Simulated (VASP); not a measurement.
# MgAl2Ge2 (P-3m1) in VASP: single point with r2SCAN

Aim: the single point of MgAl2Ge2 with r2SCAN.

Program: VASP 6.6.1. These are calculated values, not measurements. Logs are shortened: lines on timing, memory, paths and dates and some standing lists are left out, and cuts for length are marked.

## (1) The cell of the first run

It takes space group P-3m1 (No. 164, trigonal). The conventional cell has a = 4.094 Å, b = 4.094 Å, c = 6.754 Å, α = 90.00°, β = 90.00°, γ = 120.00°. Within 3.8 Å of Mg (site symmetry -3m) lie 6 Ge at 2.88 Å and 6 Al at 3.43 Å. Al (site symmetry 3m) has 4 Ge at 2.51 to 2.63 Å and 3 Al at 2.96 Å and 3 Mg at 3.43 Å within 3.5 Å. Ge (site symmetry 3m) has 4 Al at 2.51 to 2.63 Å and 3 Mg at 2.88 Å within 3.3 Å.

## (2) Single point, r2SCAN

File POSCAR:

```
MgAl2Ge2
1.0
    4.0935563023      0.0000000000      0.0000000000
   -2.0467781512      3.5451237496      0.0000000000
    0.0000000000      0.0000000000      6.7541186000
Mg Al Ge
1 2 2
Direct
    0.0000000000      0.0000000000      0.0000000000
    0.6666666700      0.3333333300      0.3675877600
    0.3333333300      0.6666666700      0.6324122400
    0.6666666700      0.3333333300      0.7569507800
    0.3333333300      0.6666666700      0.2430492200
```

File INCAR.step1:

```
SYSTEM = MgAl2Ge2
PREC = Accurate
ENCUT = 660
ISMEAR = 0
SIGMA = 0.1
LREAL = .False.
LASPH = .True.
NELM = 120
NBANDS = 26
GGA = PE
ALGO = Normal
EDIFF = 1E-5
LWAVE = .True.
LCHARG = .False.
GGA_COMPAT = .False.
```

File INCAR.step2:

```
SYSTEM = MgAl2Ge2
PREC = Accurate
ENCUT = 660
EDIFF = 1E-6
ISMEAR = 0
SIGMA = 0.1
LREAL = .False.
LASPH = .True.
NELM = 120
ALGO = Normal
ISIF = 2
LWAVE = .False.
LCHARG = .True.
METAGGA = R2SCAN
LMIXTAU = .True.
LELF = .True.
LVHAR = .True.
NBANDS = 26
ISTART = 1
GGA_COMPAT = .False.
```

File KPOINTS:

```
regular mesh
0
Gamma
  6 6 4
  0 0 0
```

Potentials or basis: VASP PAW PBE potentials, release 64 (Mg, Al, Ge_d).

Launch:

```bash
$ cat potpaw_PBE.64/Mg/POTCAR potpaw_PBE.64/Al/POTCAR potpaw_PBE.64/Ge_d/POTCAR > POTCAR
$ cp INCAR.step1 INCAR
$ mpirun -np 1 vasp_std > vasp.out
$ cp INCAR.step2 INCAR
$ mpirun -np 1 vasp_std > vasp.out
```

OUTCAR:

```text
SYSTEM = MgAl2Ge2
   PREC = Accurate
   ENCUT = 660
   EDIFF = 1E-6
   ISMEAR = 0
   LREAL = .False.
   LASPH = .True.
   NELM = 120
   ISIF = 2
   METAGGA = R2SCAN
   ISTART = 1

 ion  position               nearest neighbor table
   1  0.000  0.000  0.000-   4 2.88   5 2.88   4 2.88   5 2.88   4 2.88   5 2.88   2 3.43   3 3.43
                             3 3.43   2 3.43   2 3.43   3 3.43
   2  0.667  0.333  0.368-   5 2.51   5 2.51   5 2.51   4 2.63   3 2.96   3 2.96   3 2.96   1 3.43
                             1 3.43   1 3.43
   3  0.333  0.667  0.632-   4 2.51   4 2.51   4 2.51   5 2.63   2 2.96   2 2.96   2 2.96   1 3.43
                             1 3.43   1 3.43
   4  0.667  0.333  0.757-   3 2.51   3 2.51   3 2.51   2 2.63   1 2.88   1 2.88   1 2.88
   5  0.333  0.667  0.243-   2 2.51   2 2.51   2 2.51   3 2.63   1 2.88   1 2.88   1 2.88

  LATTYP: Found a hexagonal cell.
 ALAT       =     4.0935563023
 C/A-ratio  =     1.6499390997

  Lattice vectors:

 A1 = (   4.0935563023,   0.0000000000,   0.0000000000)
 A2 = (  -2.0467781512,   3.5451237496,   0.0000000000)
 A3 = (   0.0000000000,   0.0000000000,   6.7541186000)

Analysis of symmetry for initial positions (statically):
=====================================================================
 Subroutine PRICEL returns:
 Original cell was already a primitive cell.

 Routine SETGRP: Setting up the symmetry group for a
 hexagonal supercell.

 Subroutine GETGRP returns: Found 12 space group operations
 (whereof 12 operations were pure point group operations)
 out of a pool of 24 trial point group operations.

The static configuration has the point symmetry D_3d.

Analysis of symmetry for dynamics (positions and initial velocities):
=====================================================================
 Subroutine PRICEL returns:
 Original cell was already a primitive cell.

 Routine SETGRP: Setting up the symmetry group for a
 hexagonal supercell.

 Subroutine GETGRP returns: Found 12 space group operations
 (whereof 12 operations were pure point group operations)
 out of a pool of 24 trial point group operations.

The dynamic configuration has the point symmetry D_3d.

 Subroutine INISYM returns: Found 12 space group operations
 (whereof 12 operations are pure point group operations),
 and found     1 'primitive' translations

----------------------------------------------------------------------------------------

                                     Primitive cell

  volume of cell :      98.0169

[... 96 lines left out ...]
   NSW    =      0    number of steps for IOM
   IBRION =     -1    ionic relax: 0-MD 1-quasi-New 2-CG
   NFREE  =      0    steps in history (QN), initial steepest desc. (CG)
   ISIF   =      2    stress and relaxation
   ISYM   =      2    0-nonsym 1-usesym 2-fastsym
   POTIM  = 0.5000    time-step for ionic-motion
   TEBEG  =    0.0;   TEEND  =   0.0 temperature during run
   PSTRESS=    0.0 pullay stress
   NELECT =      36.0000    total number of electrons
   NUPDOWN=      -1.0000    fix difference up-down
   EMIN   =  10.00;   EMAX   =-10.00  energy-range for DOS
   EFERMI =   0.00;   METHOD = LEGACY
   ISMEAR =     0;   SIGMA  =   0.10  broadening in eV -4-tet -1-fermi 0-gaus
   EFERMI_NEDOS =   21; number of points for ismear=-14 and -15
   IALGO  =     38    algorithm
   IMIX   =      4    mixing-type and parameters
     AMIX     =   0.40;   BMIX     =  1.00
     AMIX_MAG =   1.60;   BMIX_MAG =  1.00
  volume/ion in A,a.u.               =      19.60       132.29
  Fermi-wavevector in a.u.,A,eV,Ry     =   1.172399  2.215513 18.701467  1.374519
  Thomas-Fermi vector in A             =   2.308828
   LORBIT       =      0    0 simple, 1 ext, 2 COOP (PROOUT), +10 PAW based schemes
   METAGGA = R2SCAN    functional components
   LHFCALC =     F    Hartree Fock is set to
   AEXX    =    0.0000 exact exchange contribution
   IVDW    =     0    specifies the selected vdW correction
   LEPSILON=     F    determine dielectric tensor
   LRPA    =     F    only Hartree local field effects (RPA)
 non-spin polarized calculation
 Gauss-broadening in eV      SIGMA  =   0.10
  energy-cutoff  :      660.00
  volume of cell :       98.02
 maximum number of plane-waves:      3803
 NGX is ok and might be reduce to    36
   NGX = 17   NGY = 17   NGZ = 29

 number of electron      36.0000004 magnetization

 Free energy of the ion-electron system (eV)
  ---------------------------------------------------
  ext. energy  EPLUGINS =         0.00000000
  ---------------------------------------------------
  free energy    TOTEN  =       -45.98803450 eV

  energy without entropy =      -45.98434054  energy(sigma->0) =      -45.98618752

 E-fermi :   5.7910     XC(G=0): -10.5043

 val. band max:        5.7846044721   @ k =   0.5000   0.0000   0.0000
 cond. band min:       5.8323245736   @ k =   0.0000   0.0000   0.0000
 fundamental gap:      0.0477201015
 Fermi energy:         5.7909524393

 k-point     1 :       0.0000    0.0000    0.0000
  band No.  band energies     occupation
      1     -19.0312      2.00000
      2     -19.0310      2.00000
      3     -19.0310      2.00000
      4     -19.0303      2.00000
      5     -19.0285      2.00000
      6     -19.0285      2.00000
[... 685 lines left out ...]
     25      11.7237      0.00000
     26      12.3841      0.00000

------------------------ aborting loop because EDIFF is reached ----------------------------------------

  FORCE on cell =-STRESS in cart. coord.  units (eV):
  Direction    XX          YY          ZZ          XY          YZ          ZX
  --------------------------------------------------------------------------------------
  -------------------------------------------------------------------------------------
  Total       -0.1081960     -0.1081960     -0.0780313      0.0000000      0.0000000      0.0000000
  in kB       -1.7685652     -1.7685652     -1.2754949      0.0000000      0.0000000      0.0000000
  external PRESSURE =      -1.6042084 kB  Pullay stress =       0.0000000 kB

 VOLUME and BASIS-vectors are now :
 -----------------------------------------------------------------------------
  energy-cutoff  :      660.00
  volume of cell :       98.02
      direct lattice vectors                 reciprocal lattice vectors
     4.093556302  0.000000000  0.000000000     0.244286368  0.141038800  0.000000000
    -2.046778151  3.545123750  0.000000000     0.000000000  0.282077600  0.000000000
     0.000000000  0.000000000  6.754118600     0.000000000  0.000000000  0.148057809

 POSITION                                       TOTAL-FORCE (eV/Angst)
 -----------------------------------------------------------------------------------
      0.00000      0.00000      0.00000        -0.000000      0.000000      0.000000
      2.04678      1.18171      2.48273        -0.000000     -0.000000      0.037284
     -0.00000      2.36342      4.27139        -0.000000      0.000000     -0.037284
      2.04678      1.18171      5.11254         0.000000      0.000000      0.019415
     -0.00000      2.36342      1.64158        -0.000000      0.000000     -0.019415
 -----------------------------------------------------------------------------------
    total drift:                                0.000000     -0.000000      0.000000

  FREE ENERGIE OF THE ION-ELECTRON SYSTEM (eV)
  ---------------------------------------------------
  free  energy   TOTEN  =       -45.9880345018 eV

  energy  without entropy=      -45.9843405418  energy(sigma->0) =      -45.98618752
```

OSZICAR.step1:

```text
N       E                     dE             d eps       ncg     rms          rms(c)
DAV:   1     0.269727276442E+03    0.26973E+03   -0.19828E+04  1438   0.307E+03
DAV:   2     0.257663424183E+02   -0.24396E+03   -0.23536E+03  1272   0.686E+02
DAV:   3    -0.170762666719E+02   -0.42843E+02   -0.42219E+02  1484   0.160E+02
DAV:   4    -0.190215325300E+02   -0.19453E+01   -0.19388E+01  1450   0.369E+01
DAV:   5    -0.190668663526E+02   -0.45334E-01   -0.45325E-01  1572   0.630E+00    0.466E+00
DAV:   6    -0.185437113793E+02    0.52315E+00   -0.55033E-01  1632   0.334E+00    0.256E+00
DAV:   7    -0.184115118007E+02    0.13220E+00   -0.38616E-01  1386   0.313E+00    0.620E-01
DAV:   8    -0.184093900617E+02    0.21217E-02   -0.33671E-02  1500   0.167E+00    0.220E-01
DAV:   9    -0.184095579740E+02   -0.16791E-03   -0.36111E-03  1510   0.501E-01    0.681E-02
DAV:  10    -0.184094606253E+02    0.97349E-04   -0.60474E-04  1434   0.130E-01    0.205E-02
DAV:  11    -0.184094708429E+02   -0.10218E-04   -0.44647E-05  1246   0.436E-02    0.871E-03
DAV:  12    -0.184094726405E+02   -0.17976E-05   -0.75316E-06   868   0.240E-02
   1 F= -.18409473E+02 E0= -.18405418E+02  d E =-.810967E-02
```

Wall time 7.1 min (1 thread of AMD EPYC 7R43 (Zen 3), shared host); peak memory 0.3 GiB.

What came out:

* Free energy: -45.9880 eV
* Pressure: -0.2 GPa
* Largest force: 0.037 eV/Å
* Band gap on the k mesh: zero (bands 18 and 19 overlap by 0.24 eV)

Forces in eV/Å, atoms in the order of the input:
```
Mg   0.000  0.000  0.000
Al   0.000  0.000  0.037
Al   0.000  0.000 -0.037
Ge   0.000  0.000  0.019
Ge   0.000  0.000 -0.019
```

Caveat: the PAW data sets were made with another functional, which shifts forces and pressure a little.
